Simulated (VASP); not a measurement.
# Si31Te (a cell with a defect) in VASP: further runs, part 2 of 2

VASP 6.6.1. Earlier steps stand in the parts before.

## Step 3: Single point, B3LYP

POSCAR reads:

```
Si31Te
1.0
   -5.4697269702      5.4697269702      5.4697269702
    5.4697269702     -5.4697269702      5.4697269702
    5.4697269702      5.4697269702     -5.4697269702
Si Te
31 1
Direct
    0.0000000000      0.0000000000      0.2500000000
    0.0000000000      0.2500000000      0.0000000000
    0.0000000000      0.5000000000      0.7500000000
    0.0000000000      0.7500000000      0.5000000000
    0.2500000000      0.0000000000      0.0000000000
    0.2500000000      0.2500000000      0.7500000000
    0.2500000000      0.5000000000      0.5000000000
    0.2500000000      0.7500000000      0.2500000000
    0.5000000000      0.0000000000      0.7500000000
    0.5000000000      0.2500000000      0.5000000000
    0.5000000000      0.5000000000      0.2500000000
    0.5000000000      0.7500000000      0.0000000000
    0.7500000000      0.0000000000      0.5000000000
    0.7500000000      0.2500000000      0.2500000000
    0.7500000000      0.5000000000      0.0000000000
    0.7500000000      0.7500000000      0.7500000000
    0.0000000000      0.0000000000      0.5000000000
    0.0000000000      0.2500000000      0.2500000000
    0.0000000000      0.5000000000      0.0000000000
    0.0000000000      0.7500000000      0.7500000000
    0.2500000000      0.0000000000      0.2500000000
    0.2500000000      0.2500000000      0.0000000000
    0.2500000000      0.5000000000      0.7500000000
    0.2500000000      0.7500000000      0.5000000000
    0.5000000000      0.0000000000      0.0000000000
    0.5000000000      0.2500000000      0.7500000000
    0.5000000000      0.7500000000      0.2500000000
    0.7500000000      0.0000000000      0.7500000000
    0.7500000000      0.2500000000      0.5000000000
    0.7500000000      0.5000000000      0.2500000000
    0.7500000000      0.7500000000      0.0000000000
    0.5000000000      0.5000000000      0.5000000000
```

INCAR.step1 reads:

```
  ALGO = Normal
  EDIFF = 1E-5
  ENCUT = 400
  GGA = PE
  GGA_COMPAT = F
  ISIF = 2
  ISMEAR = -1
  LASPH = T
  LCHARG = F
  LREAL = Auto
  LWAVE = T
  NBANDS = 87
  NELECT = 128.0
  NELM = 120
  PREC = Accurate
  SIGMA = 0.01
```

INCAR.step2 reads:

```
  AEXX = 0.2
  AGGAC = 0.81
  AGGAX = 0.72
  ALDAC = 0.19
  ALGO = Normal
  EDIFF = 1E-6
  ENCUT = 400
  GGA = B3
  GGA_COMPAT = F
  ISIF = 2
  ISMEAR = -1
  ISTART = 1
  LASPH = T
  LCHARG = F
  LHFCALC = T
  LREAL = Auto
  LWAVE = F
  NBANDS = 87
  NELECT = 128.0
  NELM = 120
  PREC = Accurate
  PRECFOCK = Fast
  SIGMA = 0.01
```

KPOINTS reads:

```
Automatic mesh
0
Gamma
  1 1 1
  0.25 0.25 0.25
```

Potentials or basis: VASP PAW PBE potentials, release 64 (Si, Te).

Launch:

```console
$ cat potpaw_PBE.64/Si/POTCAR potpaw_PBE.64/Te/POTCAR > POTCAR
$ cp INCAR.step1 INCAR
$ mpirun -np 1 vasp_std > vasp.out
$ cp INCAR.step2 INCAR
$ mpirun -np 1 vasp_std > vasp.out
```

OUTCAR:

```text
AEXX = 0.2
   EDIFF = 1E-6
   ENCUT = 400
   GGA = B3
   ISIF = 2
   ISMEAR = -1
   ISTART = 1
   LASPH = T
   LHFCALC = T
   LREAL = Auto
   NELECT = 128.0
   NELM = 120
   PREC = Accurate
   PRECFOCK = Fast

 ion  position               nearest neighbor table
   1  0.000  0.000  0.250-  17 2.37  18 2.37  21 2.37  31 2.37
   2  0.000  0.250  0.000-  18 2.37  19 2.37  22 2.37  28 2.37
   3  0.000  0.500  0.750-  19 2.37  20 2.37  23 2.37  29 2.37
   4  0.000  0.750  0.500-  17 2.37  20 2.37  24 2.37  30 2.37
[... 351 lines left out ...]
  Total       -6.3697634     -6.3697634     -6.3697634      0.0000000      0.0000000     -0.0000000
  in kB      -15.5911068    -15.5911068    -15.5911068      0.0000000      0.0000000     -0.0000000
  external PRESSURE =     -15.5911068 kB  Pullay stress =       0.0000000 kB

 VOLUME and BASIS-vectors are now :
 -----------------------------------------------------------------------------
  energy-cutoff  :      400.00
  volume of cell :      654.57
      direct lattice vectors                 reciprocal lattice vectors
    -5.469726970  5.469726970  5.469726970     0.000000000  0.091412241  0.091412241
     5.469726970 -5.469726970  5.469726970     0.091412241  0.000000000  0.091412241
     5.469726970  5.469726970 -5.469726970     0.091412241  0.091412241  0.000000000

 POSITION                                       TOTAL-FORCE (eV/Angst)
 -----------------------------------------------------------------------------------
      1.36743      1.36743     -1.36743         0.024057      0.024057      0.167696
      1.36743     -1.36743      1.36743         0.024057      0.167696      0.024057
      6.83716      1.36743     -1.36743         0.024057     -0.167696     -0.024057
      6.83716     -1.36743      1.36743         0.024057     -0.024057     -0.167696
     -1.36743      1.36743      1.36743         0.167696      0.024057      0.024057
      4.10230      4.10230     -1.36743        -0.024057     -0.024057      0.167696
[... 24 lines left out ...]
      0.00000      0.00000      8.20459         0.001545      0.001545     -0.363243
      2.73486      2.73486      2.73486        -0.000000      0.000000     -0.000000
 -----------------------------------------------------------------------------------
    total drift:                                0.000007     -0.000000      0.000005

  FREE ENERGIE OF THE ION-ELECTRON SYSTEM (eV)
  ---------------------------------------------------
  free  energy   TOTEN  =      -195.9279751402 eV

  energy  without entropy=     -195.9279751402  energy(sigma->0) =     -195.92797514
```

OUTCAR.step1:

```text
EDIFF = 1E-5
   ENCUT = 400
   GGA = PE
   ISIF = 2
[... 374 lines left out ...]
     -1.36743      1.36743      1.36743         0.159386      0.020506      0.020506
      4.10230      4.10230     -1.36743        -0.020506     -0.020506      0.159386
[... 24 lines left out ...]
      0.00000      0.00000      8.20459        -0.004950     -0.004950     -0.327974
      2.73486      2.73486      2.73486         0.000000      0.000000      0.000000
 -----------------------------------------------------------------------------------
    total drift:                                0.000002      0.000002      0.000002

  FREE ENERGIE OF THE ION-ELECTRON SYSTEM (eV)
  ---------------------------------------------------
  free  energy   TOTEN  =      -178.2397148961 eV

  energy  without entropy=     -178.2397148961  energy(sigma->0) =     -178.23971490
```

OSZICAR.step1:

```text
N       E                     dE             d eps       ncg     rms          rms(c)
DAV:   1     0.269251492446E+03    0.26925E+03   -0.41609E+04   174   0.987E+02
DAV:   2    -0.154178187185E+03   -0.42343E+03   -0.39759E+03   213   0.161E+02
DAV:   3    -0.181241925405E+03   -0.27064E+02   -0.26509E+02   220   0.374E+01
DAV:   4    -0.181763701697E+03   -0.52178E+00   -0.51995E+00   212   0.655E+00
DAV:   5    -0.181775971960E+03   -0.12270E-01   -0.12263E-01   204   0.969E-01    0.204E+01
DAV:   6    -0.179176770270E+03    0.25992E+01   -0.25332E+00   220   0.427E+00    0.127E+01
DAV:   7    -0.178215144066E+03    0.96163E+00   -0.41849E+00   204   0.481E+00    0.205E+00
DAV:   8    -0.178227090710E+03   -0.11947E-01   -0.76957E-01   181   0.216E+00    0.323E+00
DAV:   9    -0.178233829818E+03   -0.67391E-02   -0.44670E-02   196   0.513E-01    0.234E+00
DAV:  10    -0.178239024048E+03   -0.51942E-02   -0.15658E-02   204   0.326E-01    0.561E-01
DAV:  11    -0.178239508357E+03   -0.48431E-03   -0.14515E-02   212   0.307E-01    0.654E-01
DAV:  12    -0.178239564452E+03   -0.56095E-04   -0.34606E-03   196   0.128E-01    0.471E-01
DAV:  13    -0.178239643323E+03   -0.78871E-04   -0.38081E-04   212   0.489E-02    0.818E-02
DAV:  14    -0.178239717251E+03   -0.73928E-04   -0.18842E-04   188   0.386E-02    0.100E-01
DAV:  15    -0.178239714896E+03    0.23553E-05   -0.18803E-05   148   0.101E-02
   1 F= -.17823971E+03 E0= -.17823971E+03  d E =-.129426E-12
```

Run time: 13 min. Hardware: 1 thread of Oxide Virtual Turin-like, shared host; peak memory 0.57 GiB.

Results:

```
Free energy   : -195.9280 eV
Largest force : 3.583 eV/Å
```

Forces in eV/Å, atoms in the order of the input:
```
Si   0.024  0.024  0.168
Si   0.024  0.168  0.024
Si   0.024 -0.168 -0.024
Si   0.024 -0.024 -0.168
Si   0.168  0.024  0.024
Si  -0.024 -0.024  0.168
Si   2.069 -2.069 -2.069
Si  -0.024  0.168 -0.024
Si  -0.168  0.024 -0.024
Si  -2.069  2.069 -2.069
Si  -2.069 -2.069  2.069
Si  -0.168 -0.024  0.024
Si  -0.024  0.024 -0.168
Si   0.168 -0.024 -0.024
Si  -0.024 -0.168  0.024
Si   2.069  2.069  2.069
Si   0.000  0.000  0.000
Si  -0.363 -0.002 -0.002
Si   0.000  0.000  0.000
Si  -0.363  0.002  0.002
Si  -0.002 -0.363 -0.002
Si  -0.002 -0.002 -0.363
Si   0.002  0.363 -0.002
Si   0.002 -0.002  0.363
Si   0.000  0.000  0.000
Si   0.363  0.002 -0.002
Si   0.363 -0.002  0.002
Si   0.002 -0.363  0.002
Si  -0.002  0.002  0.363
Si  -0.002  0.363  0.002
Si   0.002  0.002 -0.363
Te   0.000  0.000  0.000
```

Caveat: the k points lie up to 0.81 Å⁻¹ apart, too coarse for converged energies, forces and pressures; the cell carries a net charge on a neutralising background, which shifts energy and pressure; the cell is charged against a uniform background, so pressure and absolute levels hang on convention; the PAW data sets were made with another functional, which shifts forces and pressure a little.
